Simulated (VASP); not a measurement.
# TiRh (R3m) in VASP: a series of runs

One crystal, TiRh, is run at these levels: LDA; tasks: single point.

Program: VASP 6.6.1. These are calculated values, not measurements. Logs are shortened: lines on timing, memory, paths and dates and some standing lists are left out, and cuts for length are marked.

## 1. The cell of the first run

Symmetry: R3m, No. 160, trigonal system. Conventional cell: a = 4.406 Å, b = 4.406 Å, c = 5.396 Å, α = 90.00°, β = 90.00°, γ = 120.00°. Ti (site symmetry 3m) has 8 Rh at 2.60 to 2.80 Å as nearest neighbours. Rh (site symmetry 3m) is surrounded by 8 Ti at 2.60 to 2.80 Å.

The cell comes from a database or a generator and needn't be the stable form of this composition.

## 2. Single point, LDA

INCAR reads:

```
PREC = Accurate
ENCUT = 520
EDIFF = 1E-6
ISMEAR = 0
SIGMA = 0.15
LREAL = F
LASPH = T
NELM = 100
ALGO = Fast
ISIF = 2
LWAVE = F
LCHARG = T
GGA = CA
LELF = T
LVHAR = T
NBANDS = 20
```

KPOINTS reads:

```
Automatic mesh
0
Gamma
  16 16 16
```

POSCAR reads:

```
TiRh
1.0
    3.1152020000      0.0000000000      0.0000000000
    0.0000000000      3.1152020000      0.0000000000
    0.0000000000      0.0000000000      3.1152020000
Ti Rh
1 1
Direct
    0.5185333172      0.5185333172      0.5185333172
    0.0000000000      0.0000000000      0.0000000000
```

Potentials or basis: VASP PAW LDA potentials, release 64 (Ti_sv, Rh_pv).

Launch:

```console
cat potpaw_LDA.64/Ti_sv/POTCAR potpaw_LDA.64/Rh_pv/POTCAR > POTCAR
mpirun -np 1 vasp_std > vasp.out
```

OUTCAR:

```text
PREC = Accurate
   ENCUT = 520
   EDIFF = 1E-6
   ISMEAR = 0
   LREAL = F
   LASPH = T
   NELM = 100
   ISIF = 2
   GGA = CA

 ion  position               nearest neighbor table
   1  0.519  0.519  0.519-   2 2.60   2 2.67   2 2.67   2 2.67   2 2.73   2 2.73   2 2.73   2 2.80

   2  0.000  0.000  0.000-   1 2.60   1 2.67   1 2.67   1 2.67   1 2.73   1 2.73   1 2.73   1 2.80

  LATTYP: Found a simple cubic cell.
 ALAT       =     3.1152020000

  Lattice vectors:

 A1 = (   3.1152020000,   0.0000000000,   0.0000000000)
 A2 = (   0.0000000000,   3.1152020000,   0.0000000000)
 A3 = (   0.0000000000,   0.0000000000,   3.1152020000)

Analysis of symmetry for initial positions (statically):
=====================================================================
 Subroutine PRICEL returns:
 Original cell was already a primitive cell.

 Routine SETGRP: Setting up the symmetry group for a
 simple cubic supercell.

 Subroutine GETGRP returns: Found  6 space group operations
 (whereof  6 operations were pure point group operations)
 out of a pool of 48 trial point group operations.

The static configuration has the point symmetry C_3v.

Analysis of symmetry for dynamics (positions and initial velocities):
=====================================================================
 Subroutine PRICEL returns:
 Original cell was already a primitive cell.

 Routine SETGRP: Setting up the symmetry group for a
 simple cubic supercell.

 Subroutine GETGRP returns: Found  6 space group operations
 (whereof  6 operations were pure point group operations)
 out of a pool of 48 trial point group operations.

The dynamic configuration has the point symmetry C_3v.

 Subroutine INISYM returns: Found  6 space group operations
 (whereof  6 operations are pure point group operations),
 and found     1 'primitive' translations

----------------------------------------------------------------------------------------

                                     Primitive cell

  volume of cell :      30.2314

  direct lattice vectors                    reciprocal lattice vectors
     3.115202000  0.000000000  0.000000000     0.321006471  0.000000000  0.000000000
     0.000000000  3.115202000  0.000000000     0.000000000  0.321006471  0.000000000
     0.000000000  0.000000000  3.115202000     0.000000000  0.000000000  0.321006471

  length of vectors
     3.115202000  3.115202000  3.115202000     0.321006471  0.321006471  0.321006471

  position of ions in fractional coordinates (direct lattice)
     0.518533317  0.518533317  0.518533317
     0.000000000  0.000000000  0.000000000

  ion indices of the primitive-cell ions
   primitive index   ion index
                 1           1
                 2           2

----------------------------------------------------------------------------------------

 KPOINTS: Automatic mesh

Automatic generation of k-mesh.
 Grid dimensions read from file:
 generate k-points for:   16   16   16

 Generating k-lattice:

  Cartesian coordinates                     Fractional coordinates (reciprocal lattice)
     0.020062904  0.000000000  0.000000000     0.062500000  0.000000000  0.000000000
     0.000000000  0.020062904  0.000000000     0.000000000  0.062500000  0.000000000
     0.000000000  0.000000000  0.020062904     0.000000000  0.000000000  0.062500000

  Length of vectors
     0.020062904  0.020062904  0.020062904

  Shift w.r.t. Gamma in fractional coordinates (k-lattice)
     0.000000000  0.000000000  0.000000000

 Subroutine IBZKPT returns following result:
 ===========================================

 Found    417 irreducible k-points:

 Following reciprocal coordinates:
            Coordinates               Weight
  0.000000  0.000000  0.000000      1.000000
  0.062500  0.000000  0.000000      6.000000
  0.125000  0.000000  0.000000      6.000000
  0.187500  0.000000  0.000000      6.000000
  0.250000  0.000000  0.000000      6.000000
  0.312500  0.000000  0.000000      6.000000
[... 16 lines left out ...]
 -0.062500  0.437500  0.000000     12.000000
  0.500000  0.062500  0.000000     12.000000
 [... further k-points ...]
   k-points           NKPTS =    417   k-points in BZ     NKDIM =    417   number of bands    NBANDS=     20
   number of dos      NEDOS =    301   number of ions     NIONS =      2
   total plane-waves  NPLWV =  13824
   dimension x,y,z NGX =    24 NGY =   24 NGZ =   24
   dimension x,y,z NGXF=    48 NGYF=   48 NGZF=   48
   ions per type =               1   1
   NGX,Y,Z   is equivalent  to a cutoff of  12.81, 12.81, 12.81 a.u.
   NGXF,Y,Z  is equivalent  to a cutoff of  25.62, 25.62, 25.62 a.u.
 SYSTEM =  unknown system
   PREC   = accura    normal or accurate (medium, high low for compatibility)
   ISTART =      0    job   : 0-new  1-cont  2-samecut
   ICHARG =      2    charge: 1-file 2-atom 10-const
   ISPIN  =      1    spin polarized calculation?
   LNONCOLLINEAR =      F non collinear calculations
   LSORBIT =      F    spin-orbit coupling
   LASPH  =      T    aspherical Exc in radial PAW
   ENCUT  =  520.0 eV  38.22 Ry    6.18 a.u.   5.79  5.79  5.79*2*pi/ulx,y,z
   NELM   =    100;   NELMIN=  2; NELMDL= -5     # of ELM steps
   EDIFF  = 0.1E-05   stopping-criterion for ELM
   LREAL  =      F    real-space projection
   EDIFFG = 0.1E-04   stopping-criterion for IOM
   NSW    =      0    number of steps for IOM
   IBRION =     -1    ionic relax: 0-MD 1-quasi-New 2-CG
   NFREE  =      0    steps in history (QN), initial steepest desc. (CG)
   ISIF   =      2    stress and relaxation
   ISYM   =      2    0-nonsym 1-usesym 2-fastsym
   POTIM  = 0.5000    time-step for ionic-motion
   TEBEG  =    0.0;   TEEND  =   0.0 temperature during run
   PSTRESS=    0.0 pullay stress
   NELECT =      27.0000    total number of electrons
   NUPDOWN=      -1.0000    fix difference up-down
   EMIN   =  10.00;   EMAX   =-10.00  energy-range for DOS
   EFERMI =   0.00;   METHOD = LEGACY
   ISMEAR =     0;   SIGMA  =   0.15  broadening in eV -4-tet -1-fermi 0-gaus
   EFERMI_NEDOS =   21; number of points for ismear=-14 and -15
   IALGO  =     68    algorithm
   IMIX   =      4    mixing-type and parameters
     AMIX     =   0.40;   BMIX     =  1.00
     AMIX_MAG =   1.60;   BMIX_MAG =  1.00
  volume/ion in A,a.u.               =      15.12       102.01
  Fermi-wavevector in a.u.,A,eV,Ry     =   1.576558  2.979262 33.817746  2.485534
  Thomas-Fermi vector in A             =   2.677373
   LORBIT       =      0    0 simple, 1 ext, 2 COOP (PROOUT), +10 PAW based schemes
   GGA     = CA    functional components
   LHFCALC =     F    Hartree Fock is set to
   AEXX    =    0.0000 exact exchange contribution
   IVDW    =     0    specifies the selected vdW correction
   LEPSILON=     F    determine dielectric tensor
   LRPA    =     F    only Hartree local field effects (RPA)
 non-spin polarized calculation
 RMM-DIIS sequential band-by-band and
 Gauss-broadening in eV      SIGMA  =   0.15
  energy-cutoff  :      520.00
  volume of cell :       30.23
 maximum number of plane-waves:       840
   NGX = 11   NGY = 11   NGZ = 11

 number of electron      27.0000006 magnetization

 Free energy of the ion-electron system (eV)
  ---------------------------------------------------
  ext. energy  EPLUGINS =         0.00000000
  ---------------------------------------------------
  free energy    TOTEN  =       -18.61468511 eV

  energy without entropy =      -18.58064674  energy(sigma->0) =      -18.59766593

 E-fermi :  10.4341     XC(G=0): -13.1100

 val. band max:       10.4337772723   @ k =  -0.4375   0.0625   0.3125
 cond. band min:      10.4359029731   @ k =  -0.1250   0.1875   0.4375
 fundamental gap:      0.0021257009
 Fermi energy:        10.4340515289

 k-point     1 :       0.0000    0.0000    0.0000
  band No.  band energies     occupation
      1     -46.4564      2.00000
      2     -36.1218      2.00000
      3     -36.1129      2.00000
      4     -36.1129      2.00000
      5     -22.9717      2.00000
      6     -22.9717      2.00000
[... 12 lines left out ...]
     19      18.9779      0.00000
     20      18.9790      0.00000

 k-point     2 :       0.0625    0.0000    0.0000
  band No.  band energies     occupation
      1     -46.4558      2.00000
      2     -36.1228      2.00000
      3     -36.1145      2.00000
      4     -36.1126      2.00000
      5     -22.9798      2.00000
      6     -22.9714      2.00000
[... 12 lines left out ...]
     19      18.6541      0.00000
     20      19.1839      0.00000

 k-point     3 :       0.1250    0.0000    0.0000
  band No.  band energies     occupation
      1     -46.4541      2.00000
      2     -36.1287      2.00000
      3     -36.1159      2.00000
      4     -36.1115      2.00000
      5     -23.0030      2.00000
      6     -22.9709      2.00000
[... 12 lines left out ...]
     19      17.8243      0.00000
     20      19.7558      0.00000

 k-point     4 :       0.1875    0.0000    0.0000
  band No.  band energies     occupation
      1     -46.4516      2.00000
      2     -36.1404      2.00000
      3     -36.1152      2.00000
      4     -36.1100      2.00000
      5     -23.0375      2.00000
      6     -22.9701      2.00000
[... 12 lines left out ...]
     19      16.7586      0.00000
     20      20.5878      0.00000

 k-point     5 :       0.2500    0.0000    0.0000
  band No.  band energies     occupation
      1     -46.4485      2.00000
      2     -36.1549      2.00000
      3     -36.1136      2.00000
      4     -36.1081      2.00000
      5     -23.0780      2.00000
      6     -22.9691      2.00000
[... 12 lines left out ...]
     19      15.6579      0.00000
     20      21.6047      0.00000

 k-point     6 :       0.3125    0.0000    0.0000
  band No.  band energies     occupation
      1     -46.4455      2.00000
      2     -36.1694      2.00000
      3     -36.1120      2.00000
      4     -36.1063      2.00000
      5     -23.1183      2.00000
      6     -22.9682      2.00000
[... 12 lines left out ...]
     19      14.6749      0.00000
     20      22.7579      0.00000

 k-point     7 :       0.3750    0.0000    0.0000
  band No.  band energies     occupation
      1     -46.4430      2.00000
      2     -36.1818      2.00000
      3     -36.1105      2.00000
      4     -36.1047      2.00000
      5     -23.1522      2.00000
      6     -22.9673      2.00000
[... 12 lines left out ...]
     19      13.9533      0.00000
     20      23.9500      0.00000
[... 277 lines left out ...]
 k-point    20 :       0.3750    0.0625    0.0000
  band No.  band energies     occupation
      1     -46.4422      2.00000
      2     -36.1818      2.00000
      3     -36.1126      2.00000
      4     -36.1057      2.00000
      5     -23.1507      2.00000
      6     -22.9739      2.00000
[... 12 lines left out ...]
     19      14.0171      0.00000
     20      23.2920      0.00000

 k-point    21 :      -0.0625    0.3750    0.0000
  band No.  band energies     occupation
      1     -46.4422      2.00000
      2     -36.1820      2.00000
      3     -36.1125      2.00000
      4     -36.1057      2.00000
      5     -23.1507      2.00000
      6     -22.9739      2.00000
[... 12 lines left out ...]
     19      14.0095      0.00000
     20      23.2325      0.00000

 k-point    22 :       0.4375    0.0625    0.0000
  band No.  band energies     occupation
      1     -46.4405      2.00000
      2     -36.1902      2.00000
      3     -36.1116      2.00000
      4     -36.1047      2.00000
      5     -23.1731      2.00000
      6     -22.9732      2.00000
[... 12 lines left out ...]
     19      13.5894      0.00000
     20      24.2276      0.00000

 k-point    23 :      -0.0625    0.4375    0.0000
  band No.  band energies     occupation
      1     -46.4405      2.00000
      2     -36.1903      2.00000
      3     -36.1116      2.00000
      4     -36.1047      2.00000
      5     -23.1731      2.00000
      6     -22.9732      2.00000
[... 12 lines left out ...]
     19      13.5855      0.00000
     20      24.1394      0.00000

 k-point    24 :       0.5000    0.0625    0.0000
  band No.  band energies     occupation
      1     -46.4399      2.00000
      2     -36.1931      2.00000
      3     -36.1113      2.00000
      4     -36.1043      2.00000
      5     -23.1809      2.00000
      6     -22.9729      2.00000
[... 12 lines left out ...]
     19      13.4631      0.00000
     20      24.8304      0.00000

 [... further k-points ...]

------------------------ aborting loop because EDIFF is reached ----------------------------------------

  FORCE on cell =-STRESS in cart. coord.  units (eV):
  Direction    XX          YY          ZZ          XY          YZ          ZX
  --------------------------------------------------------------------------------------
  -------------------------------------------------------------------------------------
  Total       -2.3055622     -2.3055622     -2.3055622      0.0181899      0.0181899      0.0181899
  in kB     -122.1880669   -122.1880669   -122.1880669      0.9640137      0.9640137      0.9640137
  external PRESSURE =    -122.1880669 kB  Pullay stress =       0.0000000 kB

 VOLUME and BASIS-vectors are now :
 -----------------------------------------------------------------------------
  energy-cutoff  :      520.00
  volume of cell :       30.23
      direct lattice vectors                 reciprocal lattice vectors
     3.115202000  0.000000000  0.000000000     0.321006471  0.000000000  0.000000000
     0.000000000  3.115202000  0.000000000     0.000000000  0.321006471  0.000000000
     0.000000000  0.000000000  3.115202000     0.000000000  0.000000000  0.321006471

 POSITION                                       TOTAL-FORCE (eV/Angst)
 -----------------------------------------------------------------------------------
      1.61534      1.61534      1.61534        -0.176891     -0.176891     -0.176891
      0.00000      0.00000      0.00000         0.176891      0.176891      0.176891
 -----------------------------------------------------------------------------------
    total drift:                               -0.000127     -0.000127     -0.000128

  FREE ENERGIE OF THE ION-ELECTRON SYSTEM (eV)
  ---------------------------------------------------
  free  energy   TOTEN  =       -18.6146851136 eV

  energy  without entropy=      -18.5806467448  energy(sigma->0) =      -18.59766593
```

Wall time 2.1 min (1 thread of Intel Xeon 6975P-C (Granite Rapids), shared host); peak memory 0.34 GiB.

What came out:

```
Free energy            : -18.6147 eV
Pressure               : -12.2 GPa
Largest force          : 0.306 eV/Å
Band gap on the k mesh : none (metal or under the smearing width)
```

Forces on the atoms (eV/Å):
```
Ti  -0.177 -0.177 -0.177
Rh   0.177  0.177  0.177
```

Levels at points of the mesh, in eV from the Fermi level:
| k point | band 9 | band 10 | band 11 | band 12 | band 13 | band 14 | band 15 | band 16 | band 17 | band 18 |
| --- | --- | --- | --- | --- | --- | --- | --- | --- | --- | --- |
| (0.00, 0.00, 0.00) | -5.14 | -5.14 | -2.36 | -2.32 | -2.32 | 0.74 | 0.74 | 2.39 | 2.39 | 2.45 |
| (0.50, 0.00, 0.00) | -3.93 | -3.51 | -2.68 | -2.63 | -1.73 | -1.02 | 0.30 | 0.30 | 0.49 | 1.50 |
| (0.50, 0.50, 0.00) | -5.03 | -3.61 | -3.60 | -0.85 | -0.12 | 0.72 | 0.74 | 1.24 | 2.28 | 2.65 |
| (0.50, 0.50, 0.50) | -3.98 | -3.97 | -1.79 | -1.79 | -1.78 | -0.78 | -0.78 | 2.35 | 2.35 | 7.78 |

## 3. Single point, LDA

INCAR is that of step 2.

KPOINTS is that of step 2.

POSCAR: that of step 2 with these lines changed.

```diff
@@ -8,3 +8,3 @@
 Direct
-    0.5185333172      0.5185333172      0.5185333172
+    0.4861000121      0.4861000121      0.4861000121
     0.0000000000      0.0000000000      0.0000000000
```

Potentials or basis: VASP PAW LDA potentials, release 64 (Ti_sv, Rh_pv).

Launch:

```console
cat potpaw_LDA.64/Ti_sv/POTCAR potpaw_LDA.64/Rh_pv/POTCAR > POTCAR
mpirun -np 1 vasp_std > vasp.out
```

It took 2.1 min on 1 thread of Intel Xeon 6975P-C (Granite Rapids), shared host; peak memory 0.34 GiB.

Results (log left out):

```yaml
Free_energy: -18.6213 eV
Pressure: -12.4 GPa
Largest_force: 0.227 eV/Å
Band_gap_on_the_k_mesh: none (metal or under the smearing width)
```

Forces on the atoms (eV/Å):
```
Ti   0.131  0.131  0.131
Rh  -0.131 -0.131 -0.131
```

Stress tensor (GPa, compression positive):
```
-12.44   0.05   0.05
  0.05 -12.44   0.05
  0.05   0.05 -12.44
```

Levels at points of the mesh, in eV from the Fermi level:
| k point | band 11 | band 12 | band 13 | band 14 | band 15 | band 16 |
| --- | --- | --- | --- | --- | --- | --- |
| (0.00, 0.00, 0.00) | -2.35 | -2.32 | -2.32 | 0.74 | 0.74 | 2.40 |
| (0.50, 0.00, 0.00) | -2.65 | -2.62 | -1.71 | -1.07 | 0.28 | 0.28 |
| (0.50, 0.50, 0.00) | -3.60 | -0.84 | -0.10 | 0.73 | 0.73 | 1.20 |
| (0.50, 0.50, 0.50) | -1.80 | -1.80 | -1.79 | -0.78 | -0.78 | 2.34 |

## 4. Single point, LDA

INCAR reads:

```
PREC = Accurate
ENCUT = 520
EDIFF = 1E-7
ISMEAR = 0
SIGMA = 0.15
LREAL = False
LASPH = True
NELM = 100
ALGO = Fast
ISIF = 2
LWAVE = False
LCHARG = True
LELF = True
LVHAR = True
NBANDS = 20
```

KPOINTS reads:

```
regular mesh
0
Gamma
  16 16 16
```

POSCAR: that of step 3 with these lines changed.

```diff
@@ -8,3 +8,3 @@
 Direct
-    0.4861000121      0.4861000121      0.4861000121
+    0.5092666586      0.5092666586      0.5092666586
     0.0000000000      0.0000000000      0.0000000000
```

Launch:

```console
cat potpaw_LDA.64/Ti_sv/POTCAR potpaw_LDA.64/Rh_pv/POTCAR > POTCAR
mpirun -np 1 vasp_std > vasp.out
```

Wall time 2.8 min (1 thread of Intel Xeon 6975P-C (Granite Rapids), shared host); peak memory 0.34 GiB.

The run converged. Its results:

```
Free energy            : -18.6261 eV
Pressure               : -12.6 GPa
Largest force          : 0.150 eV/Å
Band gap on the k mesh : none (metal or under the smearing width)
```

Forces in eV/Å, atoms in the order of the input:
```
Ti  -0.087 -0.087 -0.087
Rh   0.087  0.087  0.087
```

Levels at points of the mesh, in eV from the Fermi level:
```tsv
k point	band 11	band 12	band 13	band 14	band 15	band 16
(0.00, 0.00, 0.00)	-2.34	-2.33	-2.33	0.74	0.74	2.40
(0.50, 0.00, 0.00)	-2.63	-2.62	-1.69	-1.10	0.26	0.27
(0.50, 0.50, 0.00)	-3.60	-0.84	-0.09	0.73	0.73	1.17
(0.50, 0.50, 0.50)	-1.80	-1.80	-1.80	-0.78	-0.78	2.34
```

## 5. Overview

```tsv
cell	further INCAR settings	gap on the mesh (eV)	pressure (GPa)	largest force (eV/Å)
all Ti atoms moved -0.100 Å, as atom 1 towards its neighbour atom 2 (Rh) at 2.698 Å	ALGO = Fast; EDIFF = 1e-06; NBANDS = 20	none	-12.2	0.31
all Ti atoms moved +0.075 Å, as atom 1 towards its neighbour atom 2 (Rh) at 2.698 Å	ALGO = Fast; EDIFF = 1e-06; NBANDS = 20	none	-12.4	0.23
all Ti atoms moved -0.050 Å, as atom 1 towards its neighbour atom 2 (Rh) at 2.698 Å	ALGO = Fast; EDIFF = 1e-07; NBANDS = 20	none	-12.6	0.15
```

Alike in all rows: task single point; level LDA; potentials or basis VASP PAW LDA potentials, release 64 (Ti_sv, Rh_pv); no spin polarisation; k mesh 16 × 16 × 16; cutoff (eV) 520; smearing gaussian 0.15 eV.

Total energies depend on the potentials used, so only differences within one code and one set of settings carry meaning.
